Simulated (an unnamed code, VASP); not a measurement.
# Cross-check of ZnGeP2 between VASP and the unnamed code, part 2 of 3

One calculation is typed for both programs; each brings its own data sets. How far apart do they land? The cell is taken from a series of runs on this material, whose earlier steps may have relaxed, scaled, displaced or heated it; both programs get it as it stands.

VASP 6.6.1 and the unnamed code.

So far: Starting point; the unnamed code: relaxation of cell and atoms, LDA, pair 1.

## Step 3: VASP: relaxation of cell and atoms, LDA, pair 1

Level of this step: LDA; plane waves and PAW (P, Zn, Ge_d) (VASP).

The same cell, functional (in two slightly different forms), mesh and smearing now go to VASP, with its own data sets.

Lines of VASP's logs that name or quote its potential files are left out.

Contents of INCAR:

```
SYSTEM = ZnGeP2
PREC = Accurate
ENCUT = 500
EDIFF = 1E-07
NELM = 120
ISMEAR = 0
SIGMA = 0.02
LREAL = .FALSE.
ALGO = Normal
GGA = PW92
NBANDS = 44
LORBIT = 11
LWAVE = .FALSE.
LCHARG = .FALSE.
ISIF = 3
IBRION = 2
NSW = 80
EDIFFG = -0.005
LASPH = .TRUE.
GGA_COMPAT = .FALSE.
NELMIN = 4
EFERMI = MIDGAP
KPAR = 2
```

Contents of POSCAR:

```
ZnGeP2
1.0
   -2.6825130000      2.6825130000      5.3136190000
    2.6825130000     -2.6825130000      5.3136190000
    2.6825130000      2.6825130000     -5.3136190000
P Zn Ge
4 2 2
Direct
    0.3750000000      0.3750133271      0.5000133271
    0.6249866729      0.1250000000      0.9999866729
    0.8750000000      0.8749866729      0.4999866729
    0.1250133271      0.6250000000      0.0000133271
    1.0000000000      0.0000000000      0.0000000000
    0.7500000000      0.2500000000      0.5000000000
    0.5000000000      0.5000000000      0.0000000000
    0.2500000000      0.7500000000      0.5000000000
```

Contents of KPOINTS:

```
Automatic mesh
0
Gamma
6 6 6
0 0 0
```

PAW data sets: P, Zn and Ge_d (LDA family, release 64).

Command:

```
mpirun -np 2 vasp_std
```

Numbers of over 12 decimals in the logs are rounded to 6 here.

Output:

```text
[banner, memory and clock lines left out]
running    2 mpi-ranks, on    1 nodes
 distrk:  each k-point on    1 cores,    2 groups
 distr:  one band on    1 cores,    1 groups

 POSCAR found type information on POSCAR P ZnGe
 POSCAR found :  3 types and       8 ions
|                                                                             |
|               ----> ADVICE to this user running VASP <----                  |
|                                                                             |
|     You enforced a specific xc type in the INCAR file but a different       |
|     [... a line on the potential file left out ...]
|     I HOPE YOU KNOW WHAT YOU ARE DOING!                                     |
|                                                                             |

 LDA part: xc-table for (Slater(with rela. corr.)+PW92), standard interpolation
 POSCAR, INCAR and KPOINTS ok, starting setup
 FFT: planning ... GRIDC
 FFT: planning ... GRID_SOFT
 FFT: planning ... GRID
 WAVECAR not read
 entering main loop
       N       E                     dE             d eps       ncg     rms          rms(c)
DAV:   1     0.675051882325E+03    0.67505E+03   -0.32830E+04  3176   0.297E+03
DAV:   2     0.836495601790E+02   -0.59140E+03   -0.57295E+03  2640   0.802E+02
DAV:   3    -0.335124211109E+02   -0.11716E+03   -0.11480E+03  2912   0.205E+02
DAV:   4    -0.412012479023E+02   -0.76888E+01   -0.76538E+01  3256   0.583E+01
DAV:   5    -0.413783312232E+02   -0.17708E+00   -0.17688E+00  3212   0.953E+00    0.115E+01
DAV:   6    -0.400718534701E+02    0.13065E+01   -0.35100E+00  3512   0.375E+01    0.778E+00
DAV:   7    -0.399758311670E+02    0.96022E-01   -0.25651E+00  3176   0.920E+00    0.339E+00
DAV:   8    -0.399489403975E+02    0.26891E-01   -0.99588E-02  3188   0.210E+00    0.138E+00
DAV:   9    -0.399421184020E+02    0.68220E-02   -0.28017E-02  3164   0.938E-01    0.191E-01
DAV:  10    -0.399420763788E+02    0.42023E-04   -0.26622E-03  3128   0.487E-01    0.106E-01
DAV:  11    -0.399420967614E+02   -0.20383E-04   -0.33853E-04  3148   0.188E-01    0.592E-02
DAV:  12    -0.399421040020E+02   -0.72406E-05   -0.10843E-04  3148   0.171E-01    0.104E-02
DAV:  13    -0.399421010344E+02    0.29676E-05   -0.21988E-05  3356   0.694E-02    0.567E-03
DAV:  14    -0.399421014408E+02   -0.40636E-06   -0.57031E-06  3392   0.128E-02    0.289E-03
DAV:  15    -0.399421013527E+02    0.88065E-07   -0.11284E-06  3120   0.111E-02    0.752E-04
DAV:  16    -0.399421013346E+02    0.18130E-07   -0.12259E-07  1636   0.477E-03
   1 F= -.39942101E+02 E0= -.39942101E+02  d E =-.399421E+02
[...]
2 F= -.39942896E+02 E0= -.39942896E+02  d E =-.794277E-03
[...]
3 F= -.39942989E+02 E0= -.39942989E+02  d E =-.887314E-03
[...]
4 F= -.39943171E+02 E0= -.39943171E+02  d E =-.182417E-03
 trial-energy change:   -0.000182  1 .order   -0.000183   -0.000262   -0.000105
 step:   1.6325(harm=  1.5843)  dis= 0.00291  next Energy=   -39.943208 (dE=-0.220E-03)
 bond charge predicted
       N       E                     dE             d eps       ncg     rms          rms(c)
DAV:   1    -0.399432382003E+02   -0.67142E-04   -0.43583E-03  2752   0.388E-01    0.632E-02
DAV:   2    -0.399432266401E+02    0.11560E-04   -0.42473E-04  3408   0.197E-01    0.324E-02
DAV:   3    -0.399432098592E+02    0.16781E-04   -0.31348E-05  3400   0.560E-02    0.154E-02
DAV:   4    -0.399432065932E+02    0.32659E-05   -0.10226E-05  3608   0.231E-02    0.317E-03
DAV:   5    -0.399432066080E+02   -0.14805E-07   -0.23929E-06  2972   0.140E-02    0.173E-03
DAV:   6    -0.399432066104E+02   -0.23247E-08   -0.19612E-07  1924   0.491E-03
   5 F= -.39943207E+02 E0= -.39943207E+02  d E =-.217962E-03
 curvature:  -0.90 expect dE=-0.896E-05 dE for cont linesearch -0.109E-06
 trial: gam= 0.03427 g(F)=  0.251E-05 g(S)=  0.744E-05 ort =-0.618E-05 (trialstep = 0.109E+01)
 search vector abs. value=  0.990E-05
 reached required accuracy - stopping structural energy minimisation
```

OUTCAR, selected parts (step 3):

```text
ion  position               nearest neighbor table
   1  0.375  0.375  0.500-   7 2.32   8 2.32   6 2.32   5 2.32
   2  0.625  0.125  1.000-   7 2.32   8 2.32   5 2.32   6 2.32
   3  0.875  0.875  0.500-   7 2.32   8 2.32   6 2.32   5 2.32
   4  0.125  0.625  0.000-   7 2.32   8 2.32   5 2.32   6 2.32
   5  0.000  0.000  0.000-   2 2.32   4 2.32   1 2.32   3 2.32
   6  0.750  0.250  0.500-   1 2.32   3 2.32   4 2.32   2 2.32
   7  0.500  0.500  0.000-   1 2.32   4 2.32   3 2.32   2 2.32
   8  0.250  0.750  0.500-   1 2.32   4 2.32   3 2.32   2 2.32

  LATTYP: Found a body centered tetragonal cell.
 ALAT       =     5.3650260000
 C/A-ratio  =     1.9808362532

 Subroutine GETGRP returns: Found  8 space group operations
 (whereof  4 operations were pure point group operations)

The static configuration has the point symmetry S_4 .
 The point group associated with its full space group is D_2d.

 Found     30 irreducible k-points:

   k-points           NKPTS =     30   k-points in BZ     NKDIM =     30   number of bands    NBANDS=     44

   dimension x,y,z NGX =    48 NGY =   48 NGZ =   48
   dimension x,y,z NGXF=    96 NGYF=   96 NGZF=   96

   ENCUT  =  500.0 eV  36.75 Ry    6.06 a.u.  11.90 11.90 11.90*2*pi/ulx,y,z

   NELECT =      72.0000    total number of electrons

 k-points in reciprocal lattice and weights: Automatic mesh
   0.00000000  0.00000000  0.00000000       0.005
   0.16666667  0.00000000  0.00000000       0.037
   0.33333333 -0.00000000  0.00000000       0.037
   0.50000000  0.00000000  0.00000000       0.019
   0.16666667  0.16666667  0.00000000       0.037
   0.33333333  0.16666667  0.00000000       0.074
   0.50000000  0.16666667  0.00000000       0.074
  -0.33333333  0.16666667 -0.00000000       0.074
  -0.16666667  0.16666667  0.00000000       0.019
[...]
-0.33333333 -0.33333333  0.33333333       0.009
   0.50000000  0.50000000  0.50000000       0.005

 average (electrostatic) potential at core
       1 -84.8806       2 -84.8806       3 -84.8806       4 -84.8806       5 -35.7651
       6 -35.7651       7 -75.7471       8 -75.7471

 E-fermi :   5.1509

 k-point     1 :       0.0000    0.0000    0.0000
  band No.  band energies     occupation
    ...
     32       1.8526      2.00000
     33       1.8526      2.00000
     34       4.5477      2.00000
     35       4.5477      2.00000
     36       4.6112      2.00000
     37       5.8025      0.00000
     38       6.0716      0.00000
     39       6.0989      0.00000
     40       7.6899      0.00000
     41       7.6899      0.00000
    ...

 k-point     2 :       0.1667    0.0000    0.0000
  band No.  band energies     occupation
    ...
     32       1.8078      2.00000
     33       1.9541      2.00000
     34       3.3789      2.00000
     35       4.0820      2.00000
     36       4.3969      2.00000
     37       6.3466      0.00000
     38       6.6194      0.00000
     39       6.7156      0.00000
     40       7.5220      0.00000
     41       7.6402      0.00000
    ...

 k-point     3 :       0.3333   -0.0000    0.0000
  band No.  band energies     occupation
    ...
     32       1.6407      2.00000
     33       2.1158      2.00000
     34       2.6153      2.00000
     35       3.2302      2.00000
     36       3.9418      2.00000
     37       6.5438      0.00000
     38       7.0354      0.00000
     39       7.3703      0.00000
     40       7.7326      0.00000
     41       8.0883      0.00000
    ...

  Total        0.0076096      0.0076096     -0.0334431      0.0000000      0.0000000      0.0000000
  in kB        0.0793914      0.0793914     -0.3489118      0.0000000      0.0000000      0.0000000
  external PRESSURE =      -0.0633764 kB  Pullay stress =       0.0000000 kB

  energy-cutoff  :      500.00
  volume of cell :      153.57
      direct lattice vectors                 reciprocal lattice vectors
    -2.687613015  2.687613015  5.315063487     0.000000000  0.186038688  0.094072254
     2.687613015 -2.687613015  5.315063487     0.186038688  0.000000000  0.094072254
     2.687613015  2.687613015 -5.315063487     0.186038688  0.186038688  0.000000000

 POSITION                                       TOTAL-FORCE (eV/Angst)
 -----------------------------------------------------------------------------------
      1.34838      1.34381      1.32877        -0.003606     -0.000000      0.000000
      1.34381      4.02685     -1.32877         0.000000      0.003606      0.000000
      1.33924      1.34381      6.64383         0.003606      0.000000      0.000000
      1.34381     -1.33924      3.98630        -0.000000     -0.003606      0.000000
      0.00000     -0.00000      0.00000         0.000000     -0.000000     -0.000000
     -0.00000      2.68761      2.65753         0.000000     -0.000000      0.000000
      0.00000      0.00000      5.31506        -0.000000      0.000000      0.000000
      2.68761     -0.00000      2.65753        -0.000000     -0.000000     -0.000000
 -----------------------------------------------------------------------------------
    total drift:                               -0.000005     -0.000005     -0.000006

  FREE ENERGIE OF THE ION-ELECTRON SYSTEM (eV)
  ---------------------------------------------------
  free  energy   TOTEN  =       -39.9432066104 eV

  energy  without entropy=      -39.9432066104  energy(sigma->0) =      -39.94320661

 reached required accuracy - stopping structural energy minimisation

 total charge
# of ion       s       p       d       tot
------------------------------------------
    1        1.034   1.504   0.000   2.538
    2        1.034   1.504   0.000   2.538
    3        1.034   1.504   0.000   2.538
    4        1.034   1.504   0.000   2.538
    5        0.607   0.618   9.748  10.973
    6        0.607   0.618   9.748  10.973
    7        1.112   1.274  10.091  12.477
    8        1.112   1.274  10.091  12.477
--------------------------------------------------
tot          7.576   9.798  39.678  57.052

[... 3 further parts left out ...]
```

The run keeps the 8 symmetry operations of its start, so it cannot find a distortion of lower symmetry.

## Step 4: Comparison

Known differences besides the potentials themselves: the cutoff is 420 eV in the unnamed code and 500 eV in VASP; VASP's log shows a relativistic correction to its local exchange, the unnamed code's none; the unnamed code adds a Pulay correction to the stress that steers its cell, VASP none. Total energies have different zeros and are not compared.

The two programs side by side:

```
                                         quantity  unnamed   VASP  difference
                                      volume (Å³)  153.42  153.57     -0.10 %
edge a after relaxation, in the typed setting (Å)   6.532   6.534     -0.03 %
```

## Step 5: VASP: relaxation of cell and atoms, LDA, pair 2

The relaxed volume is the usual yardstick between codes: in a stiff, nearly cubic crystal its relative difference is about their pressure difference at one cell divided by the bulk modulus.

Edit INCAR of step 3 so:

```diff
@@ -6,3 +6,3 @@
 ISMEAR = 0
-SIGMA = 0.02
+SIGMA = 0.01
 LREAL = .FALSE.
```

Contents of POSCAR:

```
ZnGeP2
1.0
   -2.6867660000      2.6867660000      5.3132930000
    2.6867660000     -2.6867660000      5.3132930000
    2.6867660000      2.6867660000     -5.3132930000
P Zn Ge
4 2 2
Direct
    0.3750000000      0.3753796386      0.5003796386
    0.6246203614      0.1250000000      0.9996203614
    0.8750000000      0.8746203614      0.4996203614
    0.1253796386      0.6250000000      0.0003796386
    1.0000000000      1.0000000000      0.0000000000
    0.7500000000      0.2500000000      0.5000000000
    0.5000000000      0.5000000000      0.0000000000
    0.2500000000      0.7500000000      0.5000000000
```

Contents of KPOINTS:

```
Automatic mesh
0
Gamma
8 8 8
0 0 0
```

Command:

```
mpirun -np 2 vasp_std
```

Output:

```text
[banner, memory and clock lines left out]
running    2 mpi-ranks, on    1 nodes
[...]
[... a notice as in an earlier step ...]

 LDA part: xc-table for (Slater(with rela. corr.)+PW92), standard interpolation
 POSCAR, INCAR and KPOINTS ok, starting setup
[...]
entering main loop
       N       E                     dE             d eps       ncg     rms          rms(c)
DAV:   1     0.681208943455E+03    0.68121E+03   -0.32704E+04  6248   0.297E+03
DAV:   2     0.847030581012E+02   -0.59651E+03   -0.57811E+03  5192   0.805E+02
DAV:   3    -0.333625669028E+02   -0.11807E+03   -0.11572E+03  5700   0.206E+02
DAV:   4    -0.411911345782E+02   -0.78286E+01   -0.77889E+01  6352   0.589E+01
[...]
DAV:  14    -0.399438948441E+02   -0.33252E-06   -0.50546E-06  7024   0.124E-02    0.283E-03
DAV:  15    -0.399438947713E+02    0.72798E-07   -0.10333E-06  6132   0.110E-02    0.781E-04
DAV:  16    -0.399438947527E+02    0.18521E-07   -0.11023E-07  3244   0.467E-03
   1 F= -.39943895E+02 E0= -.39943895E+02  d E =-.399439E+02
[... from here on, the cycles between the ionic steps are left out ...]
   2 F= -.39944015E+02 E0= -.39944015E+02  d E =-.120188E-03
   3 F= -.39944016E+02 E0= -.39944016E+02  d E =-.120854E-03
   4 F= -.39944046E+02 E0= -.39944046E+02  d E =-.307913E-04
 trial-energy change:   -0.000031  1 .order   -0.000033   -0.000076    0.000010
 step:   0.8761(harm=  0.8950)  dis= 0.00092  next Energy=   -39.944047 (dE=-0.314E-04)
 reached required accuracy - stopping structural energy minimisation
```

Parts of OUTCAR (step 5):

```text
  Total        0.0200495      0.0200495      0.0006680      0.0000000     -0.0000000      0.0000000
  in kB        0.2091958      0.2091958      0.0069699      0.0000000     -0.0000000      0.0000000
  external PRESSURE =       0.1417872 kB  Pullay stress =       0.0000000 kB

 POSITION                                       TOTAL-FORCE (eV/Angst)
 -----------------------------------------------------------------------------------
      1.34827      1.34389      1.32848        -0.001293      0.000000      0.000000
      1.34389      4.02730     -1.32848        -0.000000      0.001293     -0.000000
      1.33952      1.34389      6.64238         0.001293     -0.000000     -0.000000
      1.34389     -1.33952      3.98543        -0.000000     -0.001293      0.000000
      5.37557      0.00000      0.00000        -0.000000      0.000000     -0.000000
      0.00000      2.68778      2.65695        -0.000000      0.000000      0.000000
      2.68778      2.68778      0.00000        -0.000000     -0.000000      0.000000
      2.68778      0.00000      2.65695        -0.000000      0.000000      0.000000
 -----------------------------------------------------------------------------------
    total drift:                               -0.000004     -0.000004     -0.000005

  FREE ENERGIE OF THE ION-ELECTRON SYSTEM (eV)
  ---------------------------------------------------
  free  energy   TOTEN  =       -39.9440463977 eV

  energy  without entropy=      -39.9440463977  energy(sigma->0) =      -39.94404640

[... 1 part as in an earlier step ...]

[... 3 further parts left out ...]
[key lines of the parts left out:]
E-fermi :   5.1521
```

## Step 6: unnamed code: relaxation of cell and atoms, LDA, pair 2

The same cell, functional (in two slightly different forms) and mesh now go to the unnamed code, which takes its cutoff from its data sets.

The cell is taken from a series of runs on this material, whose earlier steps may have relaxed, scaled, displaced or heated it; both programs get it as it stands.

Contents of input.yaml:

```yaml
crystal:
  lattice:
    - [-2.6867656804, 2.6867656804, 5.3132925878]
    - [2.6867656804, -2.6867656804, 5.3132925878]
    - [2.6867656804, 2.6867656804, -5.3132925878]
  atoms:
    - { symbol: P, position: [0.375, 0.375379582, 0.500379582] }
    - { symbol: P, position: [0.624620418, 0.125, 0.999620418] }
    - { symbol: P, position: [0.875, 0.874620418, 0.499620418] }
    - { symbol: P, position: [0.125379582, 0.625, 0.000379582] }
    - { symbol: Zn, position: [0.0, 0.0, 0.0] }
    - { symbol: Zn, position: [0.75, 0.25, 0.5] }
    - { symbol: Ge, position: [0.5, 0.5, 0.0] }
    - { symbol: Ge, position: [0.25, 0.75, 0.5] }
kpoints:
  mp_grid: { grid: [8, 8, 8] }
hamiltonian:
  xc: lda
  pseudopotentials: { kind: paw, paw: { folder: soft_1 }, xc_functional: pbe }
scf:
  occupations: { method: fixed }
output:
  forces: true
  stress: true
  eigenvalues: true
relax:
  adjacent_minimum: "off"
  f_tol: 0.001
  max_steps: 60
  cell: { stress_tol: 0.01 }
```

Command:

```
dft run input.yaml --threads 4 --pin off --max-ram 16384MiB --backend cpu --events-out ev --progress --plain --runs-dir out
```

Output:

```text
[...]
Crystal: 8 atoms, lattice volume = 153.420 Å³
Basis set: ecut = 420 eV, 2969 PW (Γ)
Bands: 44, of which v1, the nominal top of the filled ones, is band 36 counted from 1 (35 counted from 0)
Symmetry: 8 space group operations
[...]
k-points: 59 of 512 (time reversal used)
[...]
- [2.686941, 2.686941, -5.312351]
  atoms:
    - { symbol: P, position: [0.375, 0.375372, 0.500372] }
    - { symbol: P, position: [0.624628, 0.125, 0.999628] }
    - { symbol: P, position: [0.875000, 0.874628, 0.499628] }
    - { symbol: P, position: [0.125372, 0.625, 0.000371587] }
    - { symbol: Zn, position: [0, 0, 0] }
    - { symbol: Zn, position: [0.750000, 0.250000, 0.500000] }
    - { symbol: Ge, position: [0.5, 0.5, 0] }
    - { symbol: Ge, position: [0.250000, 0.750000, 0.500000] }
[key lines of the parts left out:]
SCF converged after 5 iterations
Free energy (F): -17829.553204 eV
Fermi energy:    7.643846 eV
P = ⅓ Tr σ = -0.0019 GPa (-0.019 kbar)
```

It took 24 s on 4 threads of Intel Xeon Platinum 8124M at 3.00GHz (Skylake/Cascade Lake), shared host; peak memory 0.7 GiB.

## Step 7: Comparison

What differs besides the data sets and the points named for the pairs above, as far as they apply: fixed occupations in the unnamed code, narrow Gaussian smearing in VASP. Total energies have different zeros and are not compared.

Both answers:

```
                                         quantity  unnamed   VASP  difference
                                      volume (Å³)  153.41  153.55     -0.09 %
edge a after relaxation, in the typed setting (Å)   6.532   6.533     -0.03 %
```

(Part 2 of 3 ends here.)

[Lines on the potential files, build, host, timing and source positions are cut from VASP's logs without a mark.]

[Logs are printed without paths, hosts, clocks, repeated set-up lines and the standing remarks that a program may print on its own settings, such as how far it seeks lower states.]

[Hosts, paths, dates, database ids (printed as entryN), source tags and the programs' standing remarks are cut or masked in the printed files.]

[VASP runs that did not converge can be left out without a line of their own.]
